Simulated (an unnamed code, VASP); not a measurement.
# SnO2 (Cassiterite) in two plane-wave programs, part 2 of 3

One calculation is typed for both programs; each brings its own data sets. How far apart do they land? The cell is taken from a series of runs on this material, whose earlier steps may have relaxed, scaled, displaced or heated it; both programs get it as it stands.

VASP 6.6.1 and the unnamed code.

So far: Starting point; VASP: zone-centre phonons, PBEsol.

**2. VASP: zone-centre phonons, PBEsol (continued)**

Level of this step: PBEsol; plane waves and PAW (Sn_d, O) (VASP).

From OUTCAR (step 2):

```text
ion  position               nearest neighbor table
   1  0.000  0.000  0.000-   3 2.07   5 2.07   4 2.07   6 2.07   4 2.07   6 2.07   2 3.73   2 3.73
                             2 3.73   2 3.73   2 3.73   2 3.73   2 3.73   2 3.73
   2  0.500  0.500  0.500-   4 2.07   6 2.07   5 2.07   3 2.07   3 2.07   5 2.07   1 3.73   1 3.73
                             1 3.73   1 3.73   1 3.73   1 3.73   1 3.73   1 3.73
   3  0.306  0.306  0.000-   1 2.07   2 2.07   2 2.07
   4  0.194  0.806  0.500-   2 2.07   1 2.07   1 2.07
   5  0.694  0.694  0.000-   1 2.07   2 2.07   2 2.07
   6  0.806  0.194  0.500-   2 2.07   1 2.07   1 2.07

  LATTYP: Found a simple tetragonal cell.
 ALAT       =     4.7687023454
 C/A-ratio  =     0.6734067594

 Subroutine GETGRP returns: Found 16 space group operations
 (whereof  8 operations were pure point group operations)

The static configuration has the point symmetry D_2h.
 The point group associated with its full space group is D_4h.

 Found     50 irreducible k-points:

   k-points           NKPTS =     50   k-points in BZ     NKDIM =     50   number of bands    NBANDS=     32

   dimension x,y,z NGX =    40 NGY =   40 NGZ =   28
   dimension x,y,z NGXF=    80 NGYF=   80 NGZF=   56

   ENCUT  =  600.0 eV  44.10 Ry    6.64 a.u.   9.52  9.52  6.41*2*pi/ulx,y,z

   NELECT =      52.0000    total number of electrons

 k-points in reciprocal lattice and weights: Automatic mesh
   0.00000000  0.00000000  0.00000000       0.003
   0.16666667  0.00000000  0.00000000       0.014
   0.33333333  0.00000000  0.00000000       0.014
   0.50000000  0.00000000  0.00000000       0.007
   0.16666667  0.16666667  0.00000000       0.014
   0.33333333  0.16666667  0.00000000       0.028
   0.50000000  0.16666667  0.00000000       0.014
   0.33333333  0.33333333  0.00000000       0.014
   0.50000000  0.33333333  0.00000000       0.014
[...]
0.50000000  0.33333333  0.50000000       0.014
   0.50000000  0.50000000  0.50000000       0.003

 average (electrostatic) potential at core
       1 -99.4191       2 -99.4191       3 -68.0693       4 -68.0693       5 -68.0693
       6 -68.0693

 Eigenvectors and eigenvalues of the dynamical matrix
 ----------------------------------------------------

   1 f  =   22.119504 THz   138.980944 2PiTHz  737.827242 cm-1    91.478878 meV
             X         Y         Z           dx          dy          dz
      0.000000  0.000000  0.000000     0.000000   -0.000000   -0.000000
      2.384351  2.384351  1.605638     0.000000   -0.000000    0.000000
      1.460645  1.460645  0.000000    -0.353553   -0.353553   -0.000000
      0.923706  3.844996  1.605638    -0.353553    0.353553   -0.000000
      3.308057  3.308057  0.000000     0.353553    0.353553   -0.000000
      3.844996  0.923706  1.605638     0.353553   -0.353553   -0.000000

   2 f  =   18.345276 THz   115.266768 2PiTHz  611.932534 cm-1    75.869931 meV
             X         Y         Z           dx          dy          dz
      0.000000  0.000000  0.000000     0.000000   -0.000000   -0.000000
      2.384351  2.384351  1.605638    -0.000000   -0.000000   -0.000000
      1.460645  1.460645  0.000000    -0.353553   -0.353553    0.000000
      0.923706  3.844996  1.605638     0.353553   -0.353553   -0.000000
      3.308057  3.308057  0.000000     0.353553    0.353553   -0.000000
      3.844996  0.923706  1.605638    -0.353553    0.353553   -0.000000

   3 f  =   17.459800 THz   109.703159 2PiTHz  582.396239 cm-1    72.207898 meV
             X         Y         Z           dx          dy          dz
      0.000000  0.000000  0.000000     0.151014   -0.179941   -0.000000
      2.384351  2.384351  1.605638     0.080998   -0.127019   -0.000000
      1.460645  1.460645  0.000000     0.163124   -0.033727    0.000000
      0.923706  3.844996  1.605638    -0.478950    0.451576   -0.000000
      3.308057  3.308057  0.000000     0.163124   -0.033727    0.000000
      3.844996  0.923706  1.605638    -0.478950    0.451576   -0.000000

   4 f  =   17.459800 THz   109.703159 2PiTHz  582.396239 cm-1    72.207898 meV
             X         Y         Z           dx          dy          dz
      0.000000  0.000000  0.000000    -0.127019   -0.080998    0.000000
      2.384351  2.384351  1.605638    -0.179941   -0.151014    0.000000
      1.460645  1.460645  0.000000     0.451576    0.478950   -0.000000
      0.923706  3.844996  1.605638    -0.033727   -0.163124    0.000000
      3.308057  3.308057  0.000000     0.451576    0.478950   -0.000000
      3.844996  0.923706  1.605638    -0.033727   -0.163124    0.000000

   5 f  =   16.499304 THz   103.668184 2PiTHz  550.357537 cm-1    68.235607 meV
             X         Y         Z           dx          dy          dz
      0.000000  0.000000  0.000000     0.000000   -0.000000   -0.204445
      2.384351  2.384351  1.605638     0.000000   -0.000000    0.204445
      1.460645  1.460645  0.000000    -0.000000   -0.000000   -0.478645
      0.923706  3.844996  1.605638    -0.000000    0.000000    0.478645
      3.308057  3.308057  0.000000     0.000000   -0.000000   -0.478645
      3.844996  0.923706  1.605638    -0.000000    0.000000    0.478645

   6 f  =   13.737013 THz    86.312199 2PiTHz  458.217435 cm-1    56.811696 meV
             X         Y         Z           dx          dy          dz
      0.000000  0.000000  0.000000     0.000000   -0.000000   -0.000000
      2.384351  2.384351  1.605638    -0.000000   -0.000000   -0.000000
      1.460645  1.460645  0.000000     0.000000   -0.000000   -0.010265
      0.923706  3.844996  1.605638    -0.000000   -0.000000   -0.707032
      3.308057  3.308057  0.000000     0.000000   -0.000000    0.010265
      3.844996  0.923706  1.605638    -0.000000   -0.000000    0.707032

   7 f  =   13.737013 THz    86.312199 2PiTHz  458.217435 cm-1    56.811696 meV
             X         Y         Z           dx          dy          dz
      0.000000  0.000000  0.000000    -0.000000    0.000000   -0.000000
      2.384351  2.384351  1.605638     0.000000    0.000000   -0.000000
      1.460645  1.460645  0.000000    -0.000000    0.000000    0.707032
      0.923706  3.844996  1.605638     0.000000   -0.000000   -0.010265
      3.308057  3.308057  0.000000    -0.000000   -0.000000   -0.707032
      3.844996  0.923706  1.605638     0.000000   -0.000000    0.010265

   8 f  =   13.596268 THz    85.427873 2PiTHz  453.522692 cm-1    56.229622 meV
             X         Y         Z           dx          dy          dz
      0.000000  0.000000  0.000000    -0.000000    0.000000   -0.326017
      2.384351  2.384351  1.605638     0.000000    0.000000   -0.326017
      1.460645  1.460645  0.000000    -0.000000    0.000000    0.443685
      0.923706  3.844996  1.605638     0.000000    0.000000    0.443685
      3.308057  3.308057  0.000000    -0.000000    0.000000    0.443685
      3.844996  0.923706  1.605638     0.000000    0.000000    0.443685

   9 f  =   10.281135 THz    64.598276 2PiTHz  342.941746 cm-1    42.519338 meV
             X         Y         Z           dx          dy          dz
      0.000000  0.000000  0.000000     0.000000   -0.000000   -0.000000
      2.384351  2.384351  1.605638    -0.000000    0.000000   -0.000000
      1.460645  1.460645  0.000000     0.353553   -0.353553   -0.000000
      0.923706  3.844996  1.605638     0.353553    0.353553    0.000000
      3.308057  3.308057  0.000000    -0.353553    0.353553    0.000000
      3.844996  0.923706  1.605638    -0.353553   -0.353553   -0.000000

  10 f  =    8.195960 THz    51.496734 2PiTHz  273.387792 cm-1    33.895751 meV
             X         Y         Z           dx          dy          dz
      0.000000  0.000000  0.000000    -0.235983   -0.679960    0.000000
      2.384351  2.384351  1.605638     0.073184    0.641882    0.000000
      1.460645  1.460645  0.000000     0.097673   -0.029545   -0.000000
      0.923706  3.844996  1.605638     0.123599    0.081298    0.000000
      3.308057  3.308057  0.000000     0.097673   -0.029545   -0.000000
      3.844996  0.923706  1.605638     0.123599    0.081298    0.000000

  11 f  =    8.195960 THz    51.496734 2PiTHz  273.387792 cm-1    33.895751 meV
             X         Y         Z           dx          dy          dz
      0.000000  0.000000  0.000000    -0.641882    0.073184    0.000000
      2.384351  2.384351  1.605638     0.679960   -0.235983    0.000000
      1.460645  1.460645  0.000000    -0.081298    0.123599   -0.000000
      0.923706  3.844996  1.605638     0.029545    0.097673   -0.000000
      3.308057  3.308057  0.000000    -0.081298    0.123599   -0.000000
      3.844996  0.923706  1.605638     0.029545    0.097673   -0.000000

  12 f  =    6.587339 THz    41.389469 2PiTHz  219.729961 cm-1    27.243031 meV
             X         Y         Z           dx          dy          dz
      0.000000  0.000000  0.000000    -0.037846   -0.042701    0.000000
      2.384351  2.384351  1.605638    -0.313309   -0.313933    0.000000
      1.460645  1.460645  0.000000     0.030607    0.037509   -0.000000
      0.923706  3.844996  1.605638     0.445646    0.446173   -0.000000
      3.308057  3.308057  0.000000     0.030607    0.037509    0.000000
      3.844996  0.923706  1.605638     0.445646    0.446173    0.000000

  13 f  =    6.587339 THz    41.389469 2PiTHz  219.729961 cm-1    27.243031 meV
             X         Y         Z           dx          dy          dz
      0.000000  0.000000  0.000000    -0.313933    0.313309   -0.000000
      2.384351  2.384351  1.605638    -0.042701    0.037846    0.000000
      1.460645  1.460645  0.000000     0.446173   -0.445646    0.000000
      0.923706  3.844996  1.605638     0.037509   -0.030607    0.000000
      3.308057  3.308057  0.000000     0.446173   -0.445646    0.000000
      3.844996  0.923706  1.605638     0.037509   -0.030607    0.000000
    [... 43 further lines ...]
      3.308057  3.308057  0.000000     0.217763   -0.077414    0.000000
      3.844996  0.923706  1.605638     0.217532   -0.076763    0.000000

 MACROSCOPIC STATIC DIELECTRIC TENSOR IONIC CONTRIBUTION
 ------------------------------------------------------
           8.708340    -0.000000     0.000000
          -0.000000     8.708340    -0.000000
           0.000000    -0.000000     5.218295
 ------------------------------------------------------

 ELASTIC MODULI CONTR FROM IONIC RELAXATION (kBar)
 Direction    XX          YY          ZZ          XY          YZ          ZX
 --------------------------------------------------------------------------------
 XX         -69.7638     43.8082    -49.2985     -0.0000      0.0000      0.0000
 YY          43.8082    -69.7638    -49.2985      0.0000     -0.0000     -0.0000
 ZZ         -49.2985    -49.2985   -187.2693     -0.0000      0.0000      0.0000
 XY          -0.0000      0.0000     -0.0000    -19.6143      0.0000      0.0000
 YZ           0.0000     -0.0000      0.0000      0.0000   -175.6940      0.0000
 ZX           0.0000     -0.0000      0.0000      0.0000      0.0000   -217.9335
 --------------------------------------------------------------------------------

 PIEZOELECTRIC TENSOR IONIC CONTR  for field in x, y, z        (C/m^2)
          XX          YY          ZZ          XY          YZ          ZX
  --------------------------------------------------------------------------------
  x    -0.00000     0.00000    -0.00000     0.00000     0.00000     0.00000
  y    -0.00000     0.00000    -0.00000    -0.00000    -0.00000    -0.00000
  z     0.00000    -0.00000    -0.00000    -0.00000     0.00000    -0.00000
```

With a direct gap this small, the dielectric response converges slowly with the mesh, so tensor and charges are uncertain; a mesh that holds the point of the least gap tends to give too large a tensor.

(Continued in part 3 of 3.)

[Lines on the potential files, build, host, timing and source positions are cut from VASP's logs without a mark.]

[Logs are printed without paths, hosts, clocks, repeated set-up lines and the standing remarks that a program may print on its own settings, such as how far it seeks lower states.]

[Hosts, paths, dates, database ids (printed as entryN), source tags and the programs' standing remarks are cut or masked in the printed files.]

[VASP runs that did not converge can be left out without a line of their own.]
